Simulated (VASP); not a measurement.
# CrTe2 (P-3m1) in VASP: single point with r2SCAN

Aim: the single point of CrTe2 with r2SCAN.

Program: VASP 6.6.1. These are calculated values, not measurements. Logs are shortened: lines on timing, memory, paths and dates and some standing lists are left out, and cuts for length are marked.

## (1) The cell of the first run

Symmetry: P-3m1, No. 164, trigonal system. The conventional cell has a = 3.857 Å, b = 3.857 Å, c = 6.254 Å, α = 90.00°, β = 90.00°, γ = 120.00°. Cr (site symmetry -3m) has 6 Te at 2.71 Å within 3.6 Å. Te (site symmetry 3m) has 3 Cr at 2.71 Å within 3.6 Å.

## (2) Single point, r2SCAN, collinear spin

POSCAR reads:

```
CrTe2
1.0
    3.8572581100      0.0000000000      0.0000000000
   -1.9286290550      3.3404835122      0.0000000000
    0.0000000000      0.0000000000      6.2535358493
Cr Te
1 2
Direct
    0.0000000000      0.0000000000      0.5000000000
    0.3333333333      0.6666666667      0.2535337812
    0.6666666667      0.3333333333      0.7464662188
```

INCAR.step1 reads:

```
SYSTEM = CrTe2
ALGO     = Normal         ! electronic algorithm
EDIFF    = 1E-5           ! SCF threshold, eV
ENCUT    = 550            ! plane-wave cutoff, eV
GGA      = PE             ! functional
GGA_COMPAT= .False.      
ISMEAR   = 0              ! smearing method
ISPIN    = 2              ! spin polarisation
LASPH    = .True.         ! aspherical terms in the spheres
LCHARG   = .False.        ! write CHGCAR
LMAXMIX  = 4              ! l up to which the mixer works
LREAL    = .False.        ! projectors in reciprocal space
LWAVE    = .True.         ! write WAVECAR
MAGMOM   = 3.29 -0.21 -0.21 ! initial moments
NBANDS   = 23             ! bands
NELM     = 200            ! most SCF steps
PREC     = Accurate       ! precision mode
SIGMA    = 0.1            ! smearing width, eV
```

INCAR.step2 reads:

```
SYSTEM = CrTe2
ALGO     = Normal         ! electronic algorithm
EDIFF    = 1E-6           ! SCF threshold, eV
ENCUT    = 550            ! plane-wave cutoff, eV
GGA_COMPAT= .False.      
ISIF     = 2              ! what is computed and relaxed
ISMEAR   = 0              ! smearing method
ISPIN    = 2              ! spin polarisation
ISTART   = 1            
LASPH    = .True.         ! aspherical terms in the spheres
LCHARG   = .True.         ! write CHGCAR
LELF     = .True.         ! ELF
LMAXMIX  = 4              ! l up to which the mixer works
LMIXTAU  = .True.       
LORBIT   = 11             ! projections on sites
LREAL    = .False.        ! projectors in reciprocal space
LVHAR    = .True.       
LWAVE    = .False.        ! write WAVECAR
MAGMOM   = 3.29 -0.21 -0.21 ! initial moments
METAGGA  = R2SCAN         ! meta-GGA
NBANDS   = 23             ! bands
NELM     = 200            ! most SCF steps
PREC     = Accurate       ! precision mode
SIGMA    = 0.1            ! smearing width, eV
```

KPOINTS reads:

```
k-points
0
Gamma
  12 12 8
  0 0 0
```

Potentials or basis: VASP PAW PBE potentials, release 64 (Cr_pv, Te).

Command:

```bash
cat potpaw_PBE.64/Cr_pv/POTCAR potpaw_PBE.64/Te/POTCAR > POTCAR
cp INCAR.step1 INCAR
mpirun -np 1 vasp_std > vasp.out
cp INCAR.step2 INCAR
mpirun -np 1 vasp_std > vasp.out
```

OUTCAR:

```text
SYSTEM = CrTe2
   EDIFF = 1E-6
   ENCUT = 550
   ISIF = 2
   ISMEAR = 0
   ISPIN = 2
   ISTART = 1
   LASPH = .True.
   LORBIT = 11
   LREAL = .False.
   METAGGA = R2SCAN
   NELM = 200
   PREC = Accurate

 ion  position               nearest neighbor table
   1  0.000  0.000  0.500-   2 2.71   3 2.71   2 2.71   3 2.71   3 2.71   2 2.71
   2  0.333  0.667  0.254-   1 2.71   1 2.71   1 2.71
   3  0.667  0.333  0.746-   1 2.71   1 2.71   1 2.71

  LATTYP: Found a hexagonal cell.
 ALAT       =     3.8572581100
 C/A-ratio  =     1.6212386288

  Lattice vectors:

 A1 = (   3.8572581100,   0.0000000000,   0.0000000000)
 A2 = (  -1.9286290550,   3.3404835122,   0.0000000000)
 A3 = (   0.0000000000,   0.0000000000,   6.2535358493)

Analysis of symmetry for initial positions (statically):
=====================================================================
 Subroutine PRICEL returns:
 Original cell was already a primitive cell.

 Routine SETGRP: Setting up the symmetry group for a
 hexagonal supercell.

 Subroutine GETGRP returns: Found 12 space group operations
 (whereof 12 operations were pure point group operations)
 out of a pool of 24 trial point group operations.

The static configuration has the point symmetry D_3d.

Analysis of symmetry for dynamics (positions and initial velocities):
=====================================================================
 Subroutine PRICEL returns:
 Original cell was already a primitive cell.

 Routine SETGRP: Setting up the symmetry group for a
 hexagonal supercell.

 Subroutine GETGRP returns: Found 12 space group operations
 (whereof 12 operations were pure point group operations)
 out of a pool of 24 trial point group operations.

The dynamic configuration has the point symmetry D_3d.

Analysis of structural, dynamic, and magnetic symmetry:
=====================================================================
 Subroutine PRICEL returns:
 Original cell was already a primitive cell.

 Routine SETGRP: Setting up the symmetry group for a
 hexagonal supercell.

 Subroutine GETGRP returns: Found 12 space group operations
 (whereof 12 operations were pure point group operations)
 out of a pool of 24 trial point group operations.

The overall configuration has the point symmetry D_3d.

 Subroutine INISYM returns: Found 12 space group operations
 (whereof 12 operations are pure point group operations),
 and found     1 'primitive' translations

----------------------------------------------------------------------------------------

                                     Primitive cell

  volume of cell :      80.5775

  direct lattice vectors                    reciprocal lattice vectors
     3.857258110  0.000000000  0.000000000     0.259251513  0.149678931  0.000000000
    -1.928629055  3.340483512  0.000000000     0.000000000  0.299357861  0.000000000
     0.000000000  0.000000000  6.253535849     0.000000000  0.000000000  0.159909533

  length of vectors
     3.857258110  3.857258110  6.253535849     0.299357861  0.299357861  0.159909533

  position of ions in fractional coordinates (direct lattice)
     0.000000000  0.000000000  0.500000000
     0.333333333  0.666666667  0.253533781
     0.666666667  0.333333333  0.746466219

  ion indices of the primitive-cell ions
   primitive index   ion index
                 1           1
                 2           2
                 3           3

----------------------------------------------------------------------------------------

 KPOINTS: k-points

Automatic generation of k-mesh.
 Grid dimensions read from file:
 generate k-points for:   12   12    8

 Generating k-lattice:

  Cartesian coordinates                     Fractional coordinates (reciprocal lattice)
     0.021604293  0.012473244  0.000000000     0.083333333  0.000000000  0.000000000
     0.000000000  0.024946488  0.000000000     0.000000000  0.083333333  0.000000000
     0.000000000  0.000000000  0.019988692     0.000000000  0.000000000  0.125000000

  Length of vectors
     0.024946488  0.024946488  0.019988692

  Shift w.r.t. Gamma in fractional coordinates (k-lattice)
     0.000000000  0.000000000  0.000000000

 Subroutine IBZKPT returns following result:
 ===========================================

 Found    131 irreducible k-points:

 Following reciprocal coordinates:
            Coordinates               Weight
  0.000000  0.000000  0.000000      1.000000
  0.083333 -0.000000  0.000000      6.000000
  0.166667  0.000000  0.000000      6.000000
  0.250000  0.000000  0.000000      6.000000
  0.333333  0.000000  0.000000      6.000000
  0.416667  0.000000  0.000000      6.000000
[... 16 lines left out ...]
  0.166667  0.000000  0.125000      6.000000
  0.000000  0.166667  0.125000      6.000000
 [... further k-points ...]
   k-points           NKPTS =    131   k-points in BZ     NKDIM =    131   number of bands    NBANDS=     23
   number of dos      NEDOS =    301   number of ions     NIONS =      3
   total plane-waves  NPLWV =  43200
   dimension x,y,z NGX =    30 NGY =   30 NGZ =   48
   dimension x,y,z NGXF=    60 NGYF=   60 NGZF=   96
   ions per type =               1   2
   NGX,Y,Z   is equivalent  to a cutoff of  12.93, 12.93, 12.76 a.u.
   NGXF,Y,Z  is equivalent  to a cutoff of  25.86, 25.86, 25.52 a.u.
 SYSTEM =  CrTe2
   PREC   = accura    normal or accurate (medium, high low for compatibility)
   ISTART =      1    job   : 0-new  1-cont  2-samecut
   ICHARG =      0    charge: 1-file 2-atom 10-const
   ISPIN  =      2    spin polarized calculation?
   LNONCOLLINEAR =      F non collinear calculations
   LSORBIT =      F    spin-orbit coupling
   LASPH  =      T    aspherical Exc in radial PAW
   ENCUT  =  550.0 eV  40.42 Ry    6.36 a.u.   7.38  7.38 11.96*2*pi/ulx,y,z
   NELM   =    200;   NELMIN=  2; NELMDL=  0     # of ELM steps
   EDIFF  = 0.1E-05   stopping-criterion for ELM
   LREAL  =      F    real-space projection
   EDIFFG = 0.1E-04   stopping-criterion for IOM
   NSW    =      0    number of steps for IOM
   IBRION =     -1    ionic relax: 0-MD 1-quasi-New 2-CG
   NFREE  =      0    steps in history (QN), initial steepest desc. (CG)
   ISIF   =      2    stress and relaxation
   ISYM   =      2    0-nonsym 1-usesym 2-fastsym
   POTIM  = 0.5000    time-step for ionic-motion
   TEBEG  =    0.0;   TEEND  =   0.0 temperature during run
   PSTRESS=    0.0 pullay stress
   NELECT =      24.0000    total number of electrons
   NUPDOWN=      -1.0000    fix difference up-down
   EMIN   =  10.00;   EMAX   =-10.00  energy-range for DOS
   EFERMI =   0.00;   METHOD = LEGACY
   ISMEAR =     0;   SIGMA  =   0.10  broadening in eV -4-tet -1-fermi 0-gaus
   EFERMI_NEDOS =   21; number of points for ismear=-14 and -15
   IALGO  =     38    algorithm
   IMIX   =      4    mixing-type and parameters
     AMIX     =   0.40;   BMIX     =  1.00
     AMIX_MAG =   1.60;   BMIX_MAG =  1.00
  volume/ion in A,a.u.               =      26.86       181.25
  Fermi-wavevector in a.u.,A,eV,Ry     =   1.093303  2.066044 16.263211  1.195312
  Thomas-Fermi vector in A             =   2.229586
   LORBIT       =     11    0 simple, 1 ext, 2 COOP (PROOUT), +10 PAW based schemes
   METAGGA = R2SCAN    functional components
   LHFCALC =     F    Hartree Fock is set to
   AEXX    =    0.0000 exact exchange contribution
   IVDW    =     0    specifies the selected vdW correction
   LEPSILON=     F    determine dielectric tensor
   LRPA    =     F    only Hartree local field effects (RPA)
 spin polarized calculation
 Gauss-broadening in eV      SIGMA  =   0.10
  energy-cutoff  :      550.00
  volume of cell :       80.58
 maximum number of plane-waves:      2412
 NGX is ok and might be reduce to    30
   NGX = 15   NGY = 15   NGZ = 23

 number of electron      24.0000000 magnetization       2.5827661

 Free energy of the ion-electron system (eV)
  ---------------------------------------------------
  ext. energy  EPLUGINS =         0.00000000
  ---------------------------------------------------
  free energy    TOTEN  =       -66.99041548 eV

  energy without entropy =      -66.98370180  energy(sigma->0) =      -66.98705864

 E-fermi :   5.7932     XC(G=0): -10.2241

 val. band max:        5.7870802251   @ k =  -0.0833   0.3333   0.3750
 cond. band min:       5.7946219593   @ k =   0.1667   0.0000   0.5000
 fundamental gap:      0.0075417341
 Fermi energy:         5.7931740542

 spin component 1

 k-point     1 :       0.0000    0.0000    0.0000
  band No.  band energies     occupation
      1     -39.8710      1.00000
      2     -39.8710      1.00000
      3     -39.8698      1.00000
      4      -6.7014      1.00000
      5      -4.7871      1.00000
      6       0.7889      1.00000
[... 15 lines left out ...]
     22      15.3150      0.00000
     23      16.4058      0.00000
[... 575 lines left out ...]
      1     -39.8732      1.00000
      2     -39.8715      1.00000
      3     -39.8693      1.00000
      4      -6.3570      1.00000
      5      -4.7459      1.00000
      6       1.3000      1.00000
[... 15 lines left out ...]
     22      14.6686      0.00000
     23      15.1126      0.00000

 [... further k-points ...]

 spin component 2

 k-point     1 :       0.0000    0.0000    0.0000
  band No.  band energies     occupation
      1     -35.9358      1.00000
      2     -35.8936      1.00000
      3     -35.8936      1.00000
      4      -6.9472      1.00000
      5      -5.1453      1.00000
      6       0.9424      1.00000
[... 15 lines left out ...]
     22      16.0906      0.00000
     23      16.9264      0.00000
[... 575 lines left out ...]
      1     -35.9351      1.00000
      2     -35.8966      1.00000
      3     -35.8943      1.00000
      4      -6.6145      1.00000
      5      -5.0951      1.00000
      6       1.4521      1.00000
[... 15 lines left out ...]
     22      14.8993      0.00000
     23      15.6998      0.00000

 [... further k-points ...]

------------------------ aborting loop because EDIFF is reached ----------------------------------------

  FORCE on cell =-STRESS in cart. coord.  units (eV):
  Direction    XX          YY          ZZ          XY          YZ          ZX
  --------------------------------------------------------------------------------------
  -------------------------------------------------------------------------------------
  Total        0.0189297      0.0189297      0.0010188      0.0000000     -0.0000000      0.0000000
  in kB        0.3763928      0.3763928      0.0202575      0.0000000     -0.0000000      0.0000000
  external PRESSURE =       0.2576811 kB  Pullay stress =       0.0000000 kB

 VOLUME and BASIS-vectors are now :
 -----------------------------------------------------------------------------
  energy-cutoff  :      550.00
  volume of cell :       80.58
      direct lattice vectors                 reciprocal lattice vectors
     3.857258110  0.000000000  0.000000000     0.259251513  0.149678931  0.000000000
    -1.928629055  3.340483512  0.000000000     0.000000000  0.299357861  0.000000000
     0.000000000  0.000000000  6.253535849     0.000000000  0.000000000  0.159909533

 POSITION                                       TOTAL-FORCE (eV/Angst)
 -----------------------------------------------------------------------------------
      0.00000      0.00000      3.12677         0.000000      0.000000      0.000000
     -0.00000      2.22699      1.58548        -0.000000      0.000000     -0.007788
      1.92863      1.11349      4.66805         0.000000     -0.000000      0.007788
 -----------------------------------------------------------------------------------
    total drift:                                0.000000      0.000000      0.000000

  FREE ENERGIE OF THE ION-ELECTRON SYSTEM (eV)
  ---------------------------------------------------
  free  energy   TOTEN  =       -66.9904154841 eV

  energy  without entropy=      -66.9837018030  energy(sigma->0) =      -66.98705864

 total charge

# of ion       s       p       d       tot
------------------------------------------
    1        0.411   6.232   4.109  10.751
    2        1.390   1.999   0.036   3.425
    3        1.390   1.999   0.036   3.425
--------------------------------------------------
tot          3.190  10.229   4.181  17.600

 magnetization (x)

# of ion       s       p       d       tot
------------------------------------------
    1        0.085   0.034   2.966   3.085
    2       -0.010  -0.233   0.006  -0.236
    3       -0.010  -0.233   0.006  -0.236
--------------------------------------------------
tot          0.065  -0.432   2.979   2.613
```

Run time: 38 min. Hardware: 1 thread of Oxide Virtual Turin-like, shared host; peak memory 0.51 GiB.

Results:

- Free energy: -66.9904 eV
- Pressure: 0.0 GPa
- Largest force: 0.008 eV/Å
- Net moment: 2.58 μB per cell
- Site moments: Cr +3.08; Te -0.24 μB
- Valence electrons inside the program's atomic spheres: Cr 10.75; Te 3.42

Forces on the atoms (eV/Å):
```
Cr   0.000  0.000  0.000
Te   0.000  0.000 -0.008
Te   0.000  0.000  0.008
```

Caveat: the PAW data sets were made with another functional, which shifts forces and pressure a little; spin-orbit coupling is left out, which moves the levels of the heavy elements; a cell with one magnetic atom can't hold antiferromagnetic order, which such compounds often take.
